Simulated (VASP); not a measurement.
**CaF2 (Fluorite): exact exchange and RPA correlation**

How do cheaper functionals compare with the RPA for CaF2 (Fluorite), and at what cost? The scan starts from a database cell, scaled to the smallest volume of the series. The cell is of the fluorite type, one of the forms listed for this formula. The start is a cell from a database of measured crystal structures.

Program: VASP 6.6.1. Level of theory: PBE; plane waves and PAW (Ca_sv_GW, F_GW), in the first sound run; inputs show where later runs differ. Results are calculated unless marked as measured.

### Step 1. Set-up

The structure is cubic, space group Fm-3m (No. 225). Conventional cell: a = 5.350 Å, b = 5.350 Å, c = 5.350 Å, α = 90.00°, β = 90.00°, γ = 90.00°. Ca has 8 F at 2.32 Å nearest. Nearest to F lie 4 Ca at 2.32 Å. Farther neighbours and most contacts between anions are not listed.

As a file:

```xyz
3
Lattice="0.0000 2.6752 2.6752 2.6752 0.0000 2.6752 2.6752 2.6752 0.0000" Properties=species:S:1:pos:R:3 pbc="T T T"
Ca    0.0000    0.0000    0.0000
F     4.0129    4.0129    4.0129
F     1.3376    1.3376    1.3376
```

### Step 2. Orbitals, volume ratio 0.94

RPA gives no stress here, so the energy is scanned over volumes, at one cutoff and mesh. Volumes are given as ratios to a reference cell, and this first cell is that cell scaled to 0.94. Each point starts from PBE orbitals, tightly converged.

INCAR reads:

```
SYSTEM = CaF2
PREC = Accurate
ENCUT = 660
EDIFF = 1E-08
NELM = 100
ISMEAR = 0
SIGMA = 0.05
LREAL = .FALSE.
ALGO = Normal
GGA = PE
NBANDS = 18
LORBIT = 11
LWAVE = .TRUE.
LCHARG = .FALSE.
KPAR = 8
```

POSCAR reads:

```
CaF2
1.0
    0.0000000000      2.6752496629      2.6752496629
    2.6752496629      0.0000000000      2.6752496629
    2.6752496629      2.6752496629      0.0000000000
Ca F
1 2
Direct
    0.0000000000      0.0000000000      0.0000000000
    0.7500000000      0.7500000000      0.7500000000
    0.2500000000      0.2500000000      0.2500000000
```

KPOINTS reads:

```
Automatic mesh
0
Gamma
4 4 4
0 0 0
```

PAW data sets: Ca_sv_GW and F_GW (PBE family, release 64).

Started as:

```console
> mpirun -np 8 vasp_std
```

The log of the run:

```text
[banner, memory and clock lines left out]
running    8 mpi-ranks, on    1 nodes
 distrk:  each k-point on    1 cores,    8 groups
 distr:  one band on    1 cores,    1 groups

 POSCAR found type information on POSCAR CaF
 POSCAR found :  2 types and       3 ions
|                                                                             |
|           W    W    AA    RRRRR   N    N  II  N    N   GGGG   !!!           |
|           W    W   A  A   R    R  NN   N  II  NN   N  G    G  !!!           |
|           W    W  A    A  R    R  N N  N  II  N N  N  G       !!!           |
|           W WW W  AAAAAA  RRRRR   N  N N  II  N  N N  G  GGG   !            |
|           WW  WW  A    A  R   R   N   NN  II  N   NN  G    G                |
|           W    W  A    A  R    R  N    N  II  N    N   GGGG   !!!           |
|                                                                             |
|     For optimal performance we recommend to set                             |
|       NCORE = 2 up to number-of-cores-per-socket                            |
|     NCORE specifies how many cores store one orbital (NPAR=cpu/NCORE).      |
|     This setting can greatly improve the performance of VASP for DFT.       |
|     The default, NCORE=1 might be grossly inefficient on modern             |
|     multi-core architectures or massively parallel machines. Do your        |
|     Unfortunately you need to use the default for GW and RPA                |
|     calculations (for HF NCORE is supported but not extensively tested      |
|     yet).                                                                   |
|                                                                             |

 LDA part: xc-table for (Slater+PW92), standard interpolation
 POSCAR, INCAR and KPOINTS ok, starting setup
 FFT: planning ... GRIDC
 FFT: planning ... GRID_SOFT
 FFT: planning ... GRID
 WAVECAR not read
 entering main loop
       N       E                     dE             d eps       ncg     rms          rms(c)
DAV:   1     0.363085006049E+03    0.36309E+03   -0.14553E+04   288   0.164E+03
DAV:   2     0.823542546254E+01   -0.35485E+03   -0.34375E+03   368   0.522E+02
DAV:   3    -0.245258286001E+02   -0.32761E+02   -0.32252E+02   414   0.173E+02
DAV:   4    -0.254069938845E+02   -0.88117E+00   -0.87847E+00   470   0.288E+01
DAV:   5    -0.254109593793E+02   -0.39655E-02   -0.39638E-02   424   0.166E+00    0.117E+01
DAV:   6    -0.223939586112E+02    0.30170E+01   -0.10627E+01   468   0.281E+01    0.101E+01
DAV:   7    -0.222678582669E+02    0.12610E+00   -0.24919E-01   468   0.507E+00    0.526E+00
DAV:   8    -0.222221032974E+02    0.45755E-01   -0.10999E-01   482   0.396E+00    0.133E+00
DAV:   9    -0.222243017769E+02   -0.21985E-02   -0.75138E-03   456   0.895E-01    0.235E-01
DAV:  10    -0.222246895217E+02   -0.38774E-03   -0.25625E-03   358   0.686E-01    0.420E-02
DAV:  11    -0.222248209207E+02   -0.13140E-03   -0.15163E-04   372   0.141E-01    0.348E-02
DAV:  12    -0.222248265774E+02   -0.56566E-05   -0.19993E-05   332   0.408E-02    0.401E-03
DAV:  13    -0.222248279666E+02   -0.13892E-05   -0.29888E-06   424   0.157E-02    0.388E-03
DAV:  14    -0.222248281140E+02   -0.14741E-06   -0.33074E-07   332   0.543E-03    0.190E-03
DAV:  15    -0.222248281447E+02   -0.30708E-07   -0.25552E-08   364   0.159E-03    0.430E-04
DAV:  16    -0.222248281395E+02    0.52160E-08   -0.28328E-09   204   0.685E-04
   1 F= -.22224828E+02 E0= -.22224828E+02  d E =-.477380E-11
 writing wavefunctions
```

The job ended after 2.6 s (8 MPI ranks of Intel Xeon 6975P-C (Granite Rapids), shared host; peak memory 1.4 GiB; 16 s of CPU time).

The logs omit lines about the potential files and the build; timing stands in the text.

Parts of OUTCAR (step 2):

```text
ion  position               nearest neighbor table
   1  0.000  0.000  0.000-   2 2.32   2 2.32   2 2.32   2 2.32   3 2.32   3 2.32   3 2.32   3 2.32

  LATTYP: Found a face centered cubic cell.
 ALAT       =     5.3504993258

 Subroutine GETGRP returns: Found 48 space group operations
 (whereof 48 operations were pure point group operations)

The static configuration has the point symmetry O_h .

 Found      8 irreducible k-points:

   k-points           NKPTS =      8   k-points in BZ     NKDIM =      8   number of bands    NBANDS=     18

   dimension x,y,z NGX =    32 NGY =   32 NGZ =   32
   dimension x,y,z NGXF=    64 NGYF=   64 NGZF=   64

   ENCUT  =  660.0 eV  48.51 Ry    6.96 a.u.   7.93  7.93  7.93*2*pi/ulx,y,z

   NELECT =      24.0000    total number of electrons

 k-points in reciprocal lattice and weights: Automatic mesh
   0.00000000  0.00000000  0.00000000       0.016
   0.25000000  0.00000000  0.00000000       0.125
   0.50000000  0.00000000  0.00000000       0.062
   0.25000000  0.25000000  0.00000000       0.094
   0.50000000  0.25000000  0.00000000       0.375
  -0.25000000  0.25000000  0.00000000       0.188
   0.50000000  0.50000000  0.00000000       0.047
  -0.25000000  0.50000000  0.25000000       0.094

 average (electrostatic) potential at core
       1 -93.5568       2-110.0596       3-110.0596

 E-fermi :   1.6882

 k-point     1 :       0.0000    0.0000    0.0000
  band No.  band energies     occupation
    ...
      8      -0.8392      2.00000
      9      -0.8392      2.00000
     10       1.2006      2.00000
     11       1.2006      2.00000
     12       1.2006      2.00000
     13       9.1347      0.00000
     14      10.8730      0.00000
     15      10.8730      0.00000
     16      13.1884      0.00000
     17      13.1884      0.00000
    ...

 k-point     2 :       0.2500    0.0000    0.0000
  band No.  band energies     occupation
    ...
      8      -0.5588      2.00000
      9      -0.3457      2.00000
     10       0.6052      2.00000
     11       0.9275      2.00000
     12       0.9275      2.00000
     13      10.4506      0.00000
     14      11.0042      0.00000
     15      11.0042      0.00000
     16      12.7716      0.00000
     17      13.0275      0.00000
    ...

 k-point     3 :       0.5000    0.0000    0.0000
  band No.  band energies     occupation
    ...
      8      -0.1937      2.00000
      9       0.1083      2.00000
     10       0.1503      2.00000
     11       0.5882      2.00000
     12       0.5882      2.00000
     13      11.1238      0.00000
     14      11.1238      0.00000
     15      11.6215      0.00000
     16      12.5121      0.00000
     17      12.8705      0.00000
    ...

  Total        1.8998755      1.8998755      1.8998755      0.0000000     -0.0000000      0.0000000
  in kB       79.4900498     79.4900498     79.4900498      0.0000000     -0.0000000      0.0000000
  external PRESSURE =      79.4900498 kB  Pullay stress =       0.0000000 kB

  energy-cutoff  :      660.00
  volume of cell :       38.29
      direct lattice vectors                 reciprocal lattice vectors
     0.000000000  2.675249663  2.675249663    -0.186898444  0.186898444  0.186898444
     2.675249663  0.000000000  2.675249663     0.186898444 -0.186898444  0.186898444
     2.675249663  2.675249663  0.000000000     0.186898444  0.186898444 -0.186898444

 POSITION                                       TOTAL-FORCE (eV/Angst)
 -----------------------------------------------------------------------------------
      0.00000      0.00000      0.00000         0.000000      0.000000      0.000000
      4.01287      4.01287      4.01287         0.000000     -0.000000     -0.000000
      1.33762      1.33762      1.33762        -0.000000      0.000000      0.000000
 -----------------------------------------------------------------------------------
    total drift:                                0.000000     -0.000000      0.000000

  FREE ENERGIE OF THE ION-ELECTRON SYSTEM (eV)
  ---------------------------------------------------
  free  energy   TOTEN  =       -22.2248281395 eV

  energy  without entropy=      -22.2248281395  energy(sigma->0) =      -22.22482814

 total charge
# of ion       s       p       d       tot
------------------------------------------
    1        2.131   5.940   0.271   8.342
    2        1.666   4.184   0.000   5.850
    3        1.666   4.184   0.000   5.850
--------------------------------------------------
tot          5.463  14.308   0.271  20.041

[... 3 further parts left out ...]
```

The gap is read on the k-mesh alone, so it is an upper bound where the band edges lie off the mesh.

A gap read on the k-mesh alone can miss the band edges.

Numbers from this step:

- free energy (TOTEN): -22.22 eV
- Fermi energy: 1.688 eV
- pressure: 7.949 GPa
- gap on the k-mesh: 7.667 eV
- least direct gap on the k-mesh: 7.934 eV

### Step 3. Exact exchange, volume ratio 0.94

This step: Hartree-Fock energy on PBE orbitals; plane waves and PAW (Ca_sv_GW, F_GW) (VASP 6.6.1).

The Hartree-Fock energy is evaluated once on these orbitals (ALGO = Eigenval, NELM = 1), without letting them relax. It uses the mesh of the correlation step, and the total energy is their sum.

INCAR reads:

```
SYSTEM = CaF2
PREC = Accurate
ENCUT = 660
ISMEAR = 0
SIGMA = 0.05
LREAL = .FALSE.
GGA = PE
NBANDS = 18
ALGO = Eigenval
NELM = 1
LHFCALC = .TRUE.
AEXX = 1
ALDAC = 0
AGGAC = 0
PRECFOCK = Normal
LWAVE = .FALSE.
LCHARG = .FALSE.
```

POSCAR is that of step 2.

KPOINTS is that of step 2.

The run starts from files that an earlier step left in the folder.

Started as:

```console
> mpirun -np 8 vasp_std
```

The log of the run:

```text
[banner, memory and clock lines left out]
running    8 mpi-ranks, on    1 nodes
 distrk:  each k-point on    8 cores,    1 groups
 distr:  one band on    1 cores,    8 groups

 POSCAR found type information on POSCAR CaF
 POSCAR found :  2 types and       3 ions
 [... a notice as in an earlier step ...]

 LDA part: xc-table for (Slater+PW92), standard interpolation
|                                                                             |
|           W    W    AA    RRRRR   N    N  II  N    N   GGGG   !!!           |
|           W    W   A  A   R    R  NN   N  II  NN   N  G    G  !!!           |
|           W    W  A    A  R    R  N N  N  II  N N  N  G       !!!           |
|           W WW W  AAAAAA  RRRRR   N  N N  II  N  N N  G  GGG   !            |
|           WW  WW  A    A  R   R   N   NN  II  N   NN  G    G                |
|           W    W  A    A  R    R  N    N  II  N    N   GGGG   !!!           |
|                                                                             |
|     The number of bands has been changed from the values supplied in        |
|     The orbitals not found in the WAVECAR file will be initialized with     |
|     random numbers, which is usually adequate. For correlated               |
|     calculations, however, you should redo the groundstate calculation.     |
|     I found NBANDS = 18. Now, NBANDS = 24.                                  |
|                                                                             |

 found WAVECAR, reading the header
  number of bands has changed, file:    18 present:    24
  trying to continue reading WAVECAR, but it might fail
 POSCAR, INCAR and KPOINTS ok, starting setup
 FFT: planning ... GRIDC
 FFT: planning ... GRID_SOFT
 FFT: planning ... GRID
 reading WAVECAR
 random initialization beyond band           18
 the WAVECAR file was read successfully
 initial charge from wavefunction
 entering main loop
       N       E                     dE             d eps       ncg     rms          rms(c)
EIG:   1    -0.418355787292E+02   -0.41836E+02    0.00000E+00     0   0.000E+00
   1 F= -.41835579E+02 E0= -.41835579E+02  d E =-.196794E-33
```

Elapsed: 11 s, on 8 MPI ranks; peak memory 1 GiB; 79 s of CPU time.

From OUTCAR (step 3):

```text
The static configuration has the point symmetry O_h .

 Found      8 irreducible k-points:

   k-points           NKPTS =      8   k-points in BZ     NKDIM =     64   number of bands    NBANDS=     24

   NELECT =      24.0000    total number of electrons

  exchange ACFDT corr.  =         0.00000000  see jH, gK, PRB 81, 115126

 E-fermi :   1.8890

 k-point     1 :       0.0000    0.0000    0.0000
  band No.  band energies     occupation
    ...
      8      -8.8242      2.00000
      9      -8.8242      2.00000
     10      -6.5554      2.00000
     11      -6.5554      2.00000
     12      -6.5554      2.00000
     13      13.5137      0.00000
     14      18.5578      0.00000
     15      18.5578      0.00000
     16      21.7092      0.00000
     17      21.7092      0.00000
    ...

 k-point     2 :       0.2500    0.0000    0.0000
  band No.  band energies     occupation
    ...
      8      -8.4933      2.00000
      9      -8.2664      2.00000
     10      -7.1570      2.00000
     11      -6.8434      2.00000
     12      -6.8434      2.00000
     13      15.1031      0.00000
     14      18.6663      0.00000
     15      18.6663      0.00000
     16      20.9389      0.00000
     17      21.5152      0.00000
    ...

 POSITION                                       TOTAL-FORCE (eV/Angst)
 -----------------------------------------------------------------------------------
      0.00000      0.00000      0.00000         0.000000     -0.000000      0.000000
      4.01287      4.01287      4.01287         0.000000     -0.000000     -0.000000
      1.33762      1.33762      1.33762        -0.000000      0.000000      0.000000
 -----------------------------------------------------------------------------------
    total drift:                               -0.000000      0.000000     -0.000000

  FREE ENERGIE OF THE ION-ELECTRON SYSTEM (eV)
  ---------------------------------------------------
  free  energy   TOTEN  =       -41.8355787292 eV

  energy  without entropy=      -41.8355787292  energy(sigma->0) =      -41.83557873

[... 7 parts as in an earlier step ...]

[... 5 further parts left out ...]
```

The k-mesh is coarse for unscreened exact exchange, which converges slowly with it.

Numbers from this step:

| Item | Value |
| --- | --- |
| free energy (TOTEN) | -41.84 eV |

The Hartree-Fock energy on these orbitals is -13.9452 eV an atom.

### Step 4. Empty bands, volume ratio 0.94

This step: PBE; plane waves and PAW (Ca_sv_GW, F_GW) (VASP 6.6.1).

ALGO = Exact makes the empty bands from the converged ground state in one step. LOPTICS writes the k-derivatives of the orbitals (WAVEDER), which give the long-wavelength limit of the screening.

INCAR reads:

```
SYSTEM = CaF2
PREC = Accurate
ENCUT = 660
ISMEAR = 0
SIGMA = 0.05
LREAL = .FALSE.
GGA = PE
NBANDS = 1480
ALGO = Exact
NELM = 1
LWAVE = .TRUE.
LCHARG = .FALSE.
LOPTICS = .TRUE.
NEDOS = 1000
CSHIFT = 0.1
```

POSCAR is that of step 3.

KPOINTS is that of step 3.

Started as:

```console
> mpirun -np 8 vasp_std
```

The log of the run:

```text
[banner, memory and clock lines left out]
running    8 mpi-ranks, on    1 nodes
 distrk:  each k-point on    8 cores,    1 groups
 distr:  one band on    1 cores,    8 groups

 POSCAR found type information on POSCAR CaF
 POSCAR found :  2 types and       3 ions
 [... a notice as in an earlier step ...]

 LDA part: xc-table for (Slater+PW92), standard interpolation
 found WAVECAR, reading the header
  number of bands has changed, file:    18 present:  1480
  trying to continue reading WAVECAR, but it might fail
 POSCAR, INCAR and KPOINTS ok, starting setup
 FFT: planning ... GRIDC
 FFT: planning ... GRID_SOFT
 FFT: planning ... GRID
 reading WAVECAR
 random initialization beyond band           18
 the WAVECAR file was read successfully
 initial charge from wavefunction
 entering main loop
       N       E                     dE             d eps       ncg     rms          rms(c)
DIA:   1    -0.222248281376E+02   -0.22225E+02    0.00000E+00     0   0.000E+00
   1 F= -.22224828E+02 E0= -.22224828E+02  d E =-.223593E-71
 writing wavefunctions
 optical routines
 imaginary and real dielectric function
 recalculating local potential from charge density
 direction            1
 direction            2
 direction            3
```

The job ended after 8.2 s (8 MPI ranks; peak memory 1.5 GiB; 60 s of CPU time).

Parts of OUTCAR (step 4):

```text
The static configuration has the point symmetry O_h .

 Found      8 irreducible k-points:

   k-points           NKPTS =      8   k-points in BZ     NKDIM =      8   number of bands    NBANDS=   1480

   NELECT =      24.0000    total number of electrons

 E-fermi :   2.0969

  Total        1.9000857      1.9000857      1.9000857     -0.0000000      0.0000000     -0.0000000
  in kB       79.4988458     79.4988458     79.4988458     -0.0000000      0.0000000     -0.0000000
  external PRESSURE =      79.4988458 kB  Pullay stress =       0.0000000 kB

 POSITION                                       TOTAL-FORCE (eV/Angst)
 -----------------------------------------------------------------------------------
      0.00000      0.00000      0.00000        -0.000000     -0.000000      0.000000
      4.01287      4.01287      4.01287         0.000000      0.000000      0.000000
      1.33762      1.33762      1.33762        -0.000000     -0.000000     -0.000000
 -----------------------------------------------------------------------------------
    total drift:                                0.000000     -0.000000      0.000000

  FREE ENERGIE OF THE ION-ELECTRON SYSTEM (eV)
  ---------------------------------------------------
  free  energy   TOTEN  =       -22.2248281376 eV

  energy  without entropy=      -22.2248281376  energy(sigma->0) =      -22.22482814

 plasma frequency squared (from intraband transitions) (eV^2)
  --------------------------------------------------------------------------------------
       0.000      -0.000       0.000
      -0.000       0.000      -0.000
       0.000      -0.000       0.000

[... 14 parts as in an earlier step ...]
```

WAVECAR now holds 1480 bands for 24 electrons. Its independent-particle dielectric tensor has xx, yy, zz = 2.4, 2.4, 2.4 on this mesh, which isn't tested for convergence in mesh or bands and lacks local fields.

[end of part 1 of 7]

[Lines on the potential files, build, host, timing and source positions are cut from VASP's logs without a mark.]

[Logs are printed without paths, hosts, clocks, repeated set-up lines and the standing remarks that a program may print on its own settings, such as how far it seeks lower states.]

[Hosts, paths, dates, database ids (printed as entryN), source tags and the programs' standing remarks are cut or masked in the printed files.]

[Pressures printed for these runs are not shown converged in the cutoff: they can be off by several GPa and have the wrong sign.]
